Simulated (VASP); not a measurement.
**A vacancy on the C site in a supercell of ZrC**

How easily does a vacancy on the C site form in ZrC? The host is relaxed first, then a supercell is run with and without the defect. The start is a cell from a database of measured crystal structures.

Program: VASP 6.6.1. Level of theory: LDA; plane waves and PAW (Zr_sv, C), in the first sound run; inputs show where later runs differ. Results are calculated unless marked as measured.

The database entry behind the starting cell differs from later determinations by our own check (an axis about 0.7 % long against later determinations), so it need not match the best structure at ambient conditions.

## Step 1: The host crystal

Symmetry: Fm-3m, No. 225, cubic system. The conventional cell has a = 4.730 Å, b = 4.730 Å, c = 4.730 Å, α = 90.00°, β = 90.00°, γ = 90.00°. Nearest to Zr lie 6 C at 2.37 Å. Nearest to C lie 6 Zr at 2.37 Å. Farther neighbours are not listed.

## Step 2: The host at zero pressure

The later steps need the crystal at this functional's own lattice; a raised cutoff keeps the stress reliable while the cell changes.

Input file INCAR:

```
SYSTEM = ZrC
PREC = Accurate
ENCUT = 520
EDIFF = 1E-06
NELM = 120
ISMEAR = 0
SIGMA = 0.05
LREAL = .FALSE.
ALGO = Normal
GGA = CA
NBANDS = 14
LASPH = .TRUE.
LORBIT = 11
LWAVE = .FALSE.
LCHARG = .FALSE.
KPAR = 4
IBRION = 2
NSW = 40
ISIF = 3
EDIFFG = -0.02
POTIM = 0.4
```

Input file POSCAR:

```
ZrC
1.0
    0.0000000000      2.3650000000      2.3650000000
    2.3650000000      0.0000000000      2.3650000000
    2.3650000000      2.3650000000      0.0000000000
Zr C
1 1
Direct
    0.5000000000      0.5000000000      0.5000000000
    0.0000000000      0.0000000000      0.0000000000
```

Input file KPOINTS:

```
Automatic mesh
0
Gamma
7 7 7
0 0 0
```

PAW data sets: Zr_sv and C (LDA family, release 64).

On the command line:

```bash
$ mpirun -np 4 vasp_std
```

Log:

```text
[banner, memory and clock lines left out]
running    4 mpi-ranks, on    1 nodes
 distrk:  each k-point on    1 cores,    4 groups
 distr:  one band on    1 cores,    1 groups

 POSCAR found type information on POSCAR ZrC
 POSCAR found :  2 types and       2 ions
 LDA part: xc-table for (Slater(with rela. corr.)+CA(PZ))
 , standard interpolation
 POSCAR, INCAR and KPOINTS ok, starting setup
 FFT: planning ... GRIDC
 FFT: planning ... GRID_SOFT
 FFT: planning ... GRID
 WAVECAR not read
 entering main loop
       N       E                     dE             d eps       ncg     rms          rms(c)
DAV:   1     0.102249545539E+03    0.10225E+03   -0.88557E+03   560   0.116E+03
DAV:   2    -0.179289807839E+02   -0.12018E+03   -0.11076E+03   698   0.303E+02
DAV:   3    -0.245885993533E+02   -0.66596E+01   -0.66125E+01   912   0.608E+01
DAV:   4    -0.247187098118E+02   -0.13011E+00   -0.13010E+00   660   0.637E+00
DAV:   5    -0.247208194694E+02   -0.21097E-02   -0.21096E-02   786   0.635E-01    0.198E+01
DAV:   6    -0.214411315021E+02    0.32797E+01   -0.81973E+00   656   0.243E+01    0.700E+00
DAV:   7    -0.212539063811E+02    0.18723E+00   -0.58419E-01   632   0.667E+00    0.616E+00
DAV:   8    -0.212580586513E+02   -0.41523E-02   -0.39095E-01   662   0.458E+00    0.491E+00
DAV:   9    -0.212193057315E+02    0.38753E-01   -0.97706E-02   608   0.215E+00    0.244E-01
DAV:  10    -0.212196477607E+02   -0.34203E-03   -0.31060E-03   748   0.537E-01    0.390E-01
DAV:  11    -0.212194272997E+02    0.22046E-03   -0.85922E-04   638   0.238E-01    0.508E-02
DAV:  12    -0.212194220760E+02    0.52237E-05   -0.14377E-05   646   0.287E-02    0.115E-02
DAV:  13    -0.212194215096E+02    0.56632E-06   -0.14082E-06   558   0.814E-03
   1 F= -.21219422E+02 E0= -.21219021E+02  d E =-.212194E+02
 curvature:   0.00 expect dE= 0.000E+00 dE for cont linesearch  0.000E+00
 trial: gam= 0.00000 g(F)=  0.190E-58 g(S)=  0.227E+00 ort = 0.000E+00 (trialstep = 0.100E+01)
 search vector abs. value=  0.227E+00
 bond charge predicted
       N       E                     dE             d eps       ncg     rms          rms(c)
DAV:   1    -0.225750859227E+02   -0.13557E+01   -0.44365E+01   608   0.682E+01    0.164E+01
DAV:   2    -0.213492445480E+02    0.12258E+01   -0.21867E+00   616   0.173E+01    0.450E+00
DAV:   3    -0.211429483016E+02    0.20630E+00   -0.13057E+00   824   0.862E+00    0.192E+00
DAV:   4    -0.211703368163E+02   -0.27389E-01   -0.27492E-02   820   0.122E+00    0.131E+00
DAV:   5    -0.211945271633E+02   -0.24190E-01   -0.39025E-02   876   0.102E+00    0.156E-01
DAV:   6    -0.211952570253E+02   -0.72986E-03   -0.21253E-03   900   0.406E-01    0.146E-01
DAV:   7    -0.211952653571E+02   -0.83318E-05   -0.25519E-04   638   0.197E-01    0.243E-02
DAV:   8    -0.211952616833E+02    0.36738E-05   -0.11556E-05   614   0.361E-02    0.352E-03
DAV:   9    -0.211952614811E+02    0.20213E-06   -0.37935E-07   406   0.614E-03
   2 F= -.21195261E+02 E0= -.21194868E+02  d E =0.241600E-01
 trial-energy change:    0.024160  1 .order    0.033717   -0.227006    0.294439
 step:   0.4627(harm=  0.4353)  dis= 0.00000  next Energy=   -21.272883 (dE=-0.535E-01)
 bond charge predicted
       N       E                     dE             d eps       ncg     rms          rms(c)
DAV:   1    -0.216382310778E+02   -0.44297E+00   -0.12440E+01   614   0.375E+01    0.846E+00
DAV:   2    -0.213296815556E+02    0.30855E+00   -0.90657E-01   686   0.108E+01    0.246E+00
DAV:   3    -0.212597414999E+02    0.69940E-01   -0.29500E-01   840   0.409E+00    0.580E-01
DAV:   4    -0.212664499512E+02   -0.67085E-02   -0.15189E-02   908   0.911E-01    0.664E-01
DAV:   5    -0.212719801132E+02   -0.55302E-02   -0.26314E-03   922   0.331E-01    0.230E-01
DAV:   6    -0.212741049174E+02   -0.21248E-02   -0.39844E-03   890   0.380E-01    0.548E-02
DAV:   7    -0.212741335758E+02   -0.28658E-04   -0.48281E-05   578   0.715E-02    0.122E-02
DAV:   8    -0.212741363145E+02   -0.27387E-05   -0.33119E-06   812   0.165E-02    0.205E-03
DAV:   9    -0.212741365310E+02   -0.21651E-06   -0.23176E-07   316   0.542E-03
   3 F= -.21274137E+02 E0= -.21273743E+02  d E =-.547150E-01
 curvature:  -0.22 expect dE=-0.104E-04 dE for cont linesearch -0.104E-04
 trial: gam=-0.01434 g(F)=  0.230E-59 g(S)=  0.481E-04 ort = 0.330E-02 (trialstep = 0.893E+00)
 search vector abs. value=  0.103E-07
 reached required accuracy - stopping structural energy minimisation
```

It took 7 s on 4 MPI ranks of AMD EPYC 7R43, shared host; peak memory 0.5 GiB; 26 s of CPU time.

Lines that name or quote the potential files are left out of all logs, and their timing lines are given in words.

Parts of OUTCAR (step 2):

```text
ion  position               nearest neighbor table
   1  0.500  0.500  0.500-   2 2.37   2 2.37   2 2.37   2 2.37   2 2.37   2 2.37
   2  0.000  0.000  0.000-   1 2.37   1 2.37   1 2.37   1 2.37   1 2.37   1 2.37

  LATTYP: Found a face centered cubic cell.
 ALAT       =     4.7300000000

 Subroutine GETGRP returns: Found 48 space group operations
 (whereof 48 operations were pure point group operations)

The static configuration has the point symmetry O_h .

 Found     20 irreducible k-points:

   k-points           NKPTS =     20   k-points in BZ     NKDIM =     20   number of bands    NBANDS=     14

   dimension x,y,z NGX =    28 NGY =   28 NGZ =   28
   dimension x,y,z NGXF=    56 NGYF=   56 NGZF=   56

   ENCUT  =  520.0 eV  38.22 Ry    6.18 a.u.   6.22  6.22  6.22*2*pi/ulx,y,z

   NELECT =      16.0000    total number of electrons

 k-points in reciprocal lattice and weights: Automatic mesh
   0.00000000  0.00000000  0.00000000       0.003
   0.14285714  0.00000000  0.00000000       0.023
   0.28571429  0.00000000  0.00000000       0.023
   0.42857143  0.00000000  0.00000000       0.023
   0.14285714  0.14285714  0.00000000       0.017
   0.28571429  0.14285714  0.00000000       0.070
   0.42857143  0.14285714  0.00000000       0.070
  -0.42857143  0.14285714  0.00000000       0.070
  -0.28571429  0.14285714  0.00000000       0.070
[...]
-0.42857143  0.42857143  0.14285714       0.070
  -0.28571429  0.42857143  0.14285714       0.070

 average (electrostatic) potential at core
       1 -72.4683       2 -47.9424

 E-fermi :   9.8614

 k-point     1 :       0.0000    0.0000    0.0000
  band No.  band energies     occupation
      1     -37.8200      2.00000
      2     -15.6540      2.00000
      3     -15.6540      2.00000
      4     -15.6540      2.00000
      5      -1.4125      2.00000
      6      10.8103      0.00000
      7      10.8103      0.00000
      8      10.8103      0.00000
      9      10.9010      0.00000
     10      10.9010      0.00000
    ...

 k-point     2 :       0.1429    0.0000    0.0000
  band No.  band energies     occupation
    ...
      4     -15.6712      2.00000
      5      -0.9300      2.00000
      6       8.7778      2.00000
      7       9.2065      2.00000
      8       9.2065      2.00000
      9      11.5426      0.00000
     10      11.5426      0.00000
     11      12.0432      0.00000
     12      14.7034      0.00000
     13      14.7034      0.00000
    ...

 k-point     3 :       0.2857    0.0000    0.0000
  band No.  band energies     occupation
    ...
      4     -15.7093      2.00000
      5       0.2765      2.00000
      6       6.5309      2.00000
      7       7.6978      2.00000
      8       7.6978      2.00000
      9      12.8178      0.00000
     10      12.8178      0.00000
     11      12.9821      0.00000
     12      17.5924      0.00000
     13      17.5924      0.00000
    ...

  Total       -0.0288199     -0.0288199     -0.0288199      0.0000000     -0.0000000      0.0000000
  in kB       -1.8412837     -1.8412837     -1.8412837      0.0000000     -0.0000000      0.0000000
  external PRESSURE =      -1.8412837 kB  Pullay stress =       0.0000000 kB

  energy-cutoff  :      520.00
  volume of cell :       25.08
      direct lattice vectors                 reciprocal lattice vectors
    -0.000000000  2.323186873  2.323186873    -0.215221602  0.215221602  0.215221602
     2.323186873 -0.000000000  2.323186873     0.215221602 -0.215221602  0.215221602
     2.323186873  2.323186873 -0.000000000     0.215221602  0.215221602 -0.215221602

 POSITION                                       TOTAL-FORCE (eV/Angst)
 -----------------------------------------------------------------------------------
      2.32319      2.32319      2.32319         0.000000     -0.000000      0.000000
      0.00000      0.00000     -0.00000        -0.000000      0.000000     -0.000000
 -----------------------------------------------------------------------------------
    total drift:                                0.000000      0.000000      0.000000

  FREE ENERGIE OF THE ION-ELECTRON SYSTEM (eV)
  ---------------------------------------------------
  free  energy   TOTEN  =       -21.2741365310 eV

  energy  without entropy=      -21.2733503965  energy(sigma->0) =      -21.27374346

 reached required accuracy - stopping structural energy minimisation

 total charge
# of ion       s       p       d       tot
------------------------------------------
    1        2.184   6.053   1.700   9.937
    2        0.880   1.493   0.000   2.373
--------------------------------------------------
tot          3.064   7.546   1.700  12.310

[... 3 further parts left out ...]
```

The k-mesh is coarse for a metal. The run keeps the 48 symmetry operations of its start, so it cannot find a distortion of lower symmetry.

Relaxation path:

| step | energy less that of the first step (eV) | largest force (eV/Å) | pressure (GPa) | volume (Å³) |
| --- | --- | --- | --- | --- |
| 1 | 0.0000 | 0.0000 | -11.99 | 26.46 |
| 2 | 0.0242 | 0.0000 | 17.48 | 23.54 |
| 3 | -0.0547 | 0.0000 | -0.18 | 25.08 |

```csv
"conventional cell, symmetrised",before,after,change
a (Å),4.730,4.646,-1.8 %
b (Å),4.730,4.646,-1.8 %
c (Å),4.730,4.646,-1.8 %
volume (Å³/atom),13.23,12.54,-5.2 %
```

Final coordinates:

```xyz
2
Lattice="0.0000 2.3232 2.3232 2.3232 0.0000 2.3232 2.3232 2.3232 0.0000" Properties=species:S:1:pos:R:3 pbc="T T T"
Zr    2.3232    2.3232    2.3232
C     0.0000    0.0000    0.0000
```

This step gave:

| Item | Value |
| --- | --- |
| electronic cycles | 31 |
| electrons | 16 |
| free energy (TOTEN) | -21.27 eV |
| energy at zero smearing | -21.27 eV |
| Fermi energy | 9.861 eV |
| metallic | yes |

The run ended after 3 ionic steps, 0.055 eV below its first step, once forces and stress met EDIFFG = -0.02.

## Step 3: Relax the host again, on a new basis

The volume changed by more than 5 %, so the plane waves of the start no longer fit; a second relaxation removes that error.

Edit INCAR of step 2 so:

```diff
@@ -17,3 +17,3 @@
 IBRION = 2
-NSW = 40
+NSW = 30
 ISIF = 3
```

Input file POSCAR:

```
ZrC
1.0
    0.0000000000      2.3231868732      2.3231868732
    2.3231868732      0.0000000000      2.3231868732
    2.3231868732      2.3231868732      0.0000000000
Zr C
1 1
Direct
    0.5000000000      0.5000000000      0.5000000000
    0.0000000000      0.0000000000      0.0000000000
```

KPOINTS is that of step 2.

On the command line:

```bash
$ mpirun -np 4 vasp_std
```

Log:

```text
[... set-up lines as in an earlier step ...]
 entering main loop
       N       E                     dE             d eps       ncg     rms          rms(c)
DAV:   1     0.105478460076E+03    0.10548E+03   -0.88060E+03   560   0.117E+03
DAV:   2    -0.180456119141E+02   -0.12352E+03   -0.11470E+03   728   0.306E+02
DAV:   3    -0.246438633960E+02   -0.65983E+01   -0.65620E+01   934   0.606E+01
DAV:   4    -0.247067999245E+02   -0.62937E-01   -0.62905E-01   672   0.527E+00
DAV:   5    -0.247081502721E+02   -0.13503E-02   -0.13503E-02   770   0.485E-01    0.220E+01
DAV:   6    -0.214293148788E+02    0.32788E+01   -0.77844E+00   676   0.244E+01    0.797E+00
DAV:   7    -0.212996786276E+02    0.12964E+00   -0.65426E-01   608   0.649E+00    0.691E+00
DAV:   8    -0.213085353775E+02   -0.88567E-02   -0.34600E-01   686   0.420E+00    0.503E+00
DAV:   9    -0.212730512072E+02    0.35484E-01   -0.85701E-02   626   0.192E+00    0.266E-01
DAV:  10    -0.212736430392E+02   -0.59183E-03   -0.48569E-03   698   0.653E-01    0.638E-01
DAV:  11    -0.212731854010E+02    0.45764E-03   -0.15210E-03   638   0.320E-01    0.552E-02
DAV:  12    -0.212731807128E+02    0.46882E-05   -0.22418E-05   674   0.372E-02    0.165E-02
DAV:  13    -0.212731795920E+02    0.11209E-05   -0.27924E-06   608   0.113E-02    0.356E-03
DAV:  14    -0.212731795836E+02    0.83292E-08   -0.68006E-08   328   0.199E-03
   1 F= -.21273180E+02 E0= -.21272787E+02  d E =-.212732E+02
 curvature:   0.00 expect dE= 0.000E+00 dE for cont linesearch  0.000E+00
 trial: gam= 0.00000 g(F)=  0.120E-59 g(S)=  0.329E-04 ort = 0.000E+00 (trialstep = 0.100E+01)
 search vector abs. value=  0.329E-04
 reached required accuracy - stopping structural energy minimisation
```

Elapsed: 2.6 s, on 4 MPI ranks; peak memory 0.37 GiB; 8.2 s of CPU time.

Parts of OUTCAR (step 3):

```text
  LATTYP: Found a face centered cubic cell.
 ALAT       =     4.6463737464

The static configuration has the point symmetry O_h .

 Found     20 irreducible k-points:

   dimension x,y,z NGX =    24 NGY =   24 NGZ =   24
   dimension x,y,z NGXF=    48 NGYF=   48 NGZF=   48

   ENCUT  =  520.0 eV  38.22 Ry    6.18 a.u.   6.11  6.11  6.11*2*pi/ulx,y,z

   NELECT =      16.0000    total number of electrons

 E-fermi :   9.8614

 k-point     1 :       0.0000    0.0000    0.0000
  band No.  band energies     occupation
      1     -37.8199      2.00000
      2     -15.6538      2.00000
      3     -15.6538      2.00000
      4     -15.6538      2.00000
      5      -1.4122      2.00000
      6      10.8104      0.00000
      7      10.8104      0.00000
      8      10.8104      0.00000
      9      10.9011      0.00000
     10      10.9011      0.00000
    ...

 k-point     2 :       0.1429    0.0000    0.0000
  band No.  band energies     occupation
    ...
      4     -15.6710      2.00000
      5      -0.9299      2.00000
      6       8.7778      2.00000
      7       9.2066      2.00000
      8       9.2066      2.00000
      9      11.5427      0.00000
     10      11.5427      0.00000
     11      12.0433      0.00000
     12      14.7035      0.00000
     13      14.7035      0.00000
    ...

  Total       -0.0238557     -0.0238557     -0.0238557     -0.0000000      0.0000000     -0.0000000
  in kB       -1.5241247     -1.5241247     -1.5241247     -0.0000000      0.0000000     -0.0000000
  external PRESSURE =      -1.5241247 kB  Pullay stress =       0.0000000 kB

  energy-cutoff  :      520.00
  volume of cell :       25.08
      direct lattice vectors                 reciprocal lattice vectors
     0.000000000  2.323186873  2.323186873    -0.215221602  0.215221602  0.215221602
     2.323186873  0.000000000  2.323186873     0.215221602 -0.215221602  0.215221602
     2.323186873  2.323186873  0.000000000     0.215221602  0.215221602 -0.215221602

 POSITION                                       TOTAL-FORCE (eV/Angst)
 -----------------------------------------------------------------------------------
      2.32319      2.32319      2.32319        -0.000000      0.000000      0.000000
      0.00000      0.00000      0.00000         0.000000     -0.000000     -0.000000
 -----------------------------------------------------------------------------------
    total drift:                                0.000000     -0.000000      0.000000

  FREE ENERGIE OF THE ION-ELECTRON SYSTEM (eV)
  ---------------------------------------------------
  free  energy   TOTEN  =       -21.2731795836 eV

  energy  without entropy=      -21.2723934491  energy(sigma->0) =      -21.27278652

 total charge
# of ion       s       p       d       tot
------------------------------------------
    1        2.184   6.052   1.700   9.936
    2        0.880   1.493   0.000   2.374
--------------------------------------------------
tot          3.065   7.546   1.700  12.310

[... 4 parts as in an earlier step ...]

[... 6 further parts left out ...]
```

Little changed from the start: no atom moved by 0.005 Å and no cell edge by 0.1 %.

This step gave:

```
electronic cycles : 14
```

The start already met the threshold, so nothing moved.

(Part 1 of 4 ends here.)

[Lines on the potential files, build, host, timing and source positions are cut from VASP's logs without a mark.]

[Logs are printed without paths, hosts, clocks, repeated set-up lines and the standing remarks that a program may print on its own settings, such as how far it seeks lower states.]

[Hosts, paths, dates, database ids (printed as entryN), source tags and the programs' standing remarks are cut or masked in the printed files.]

[Runs that stopped without an error message from VASP are left out.]

[In band tables of VASP the shares of atoms and orbitals are scaled to a sum of 1 inside the atoms' spheres.]
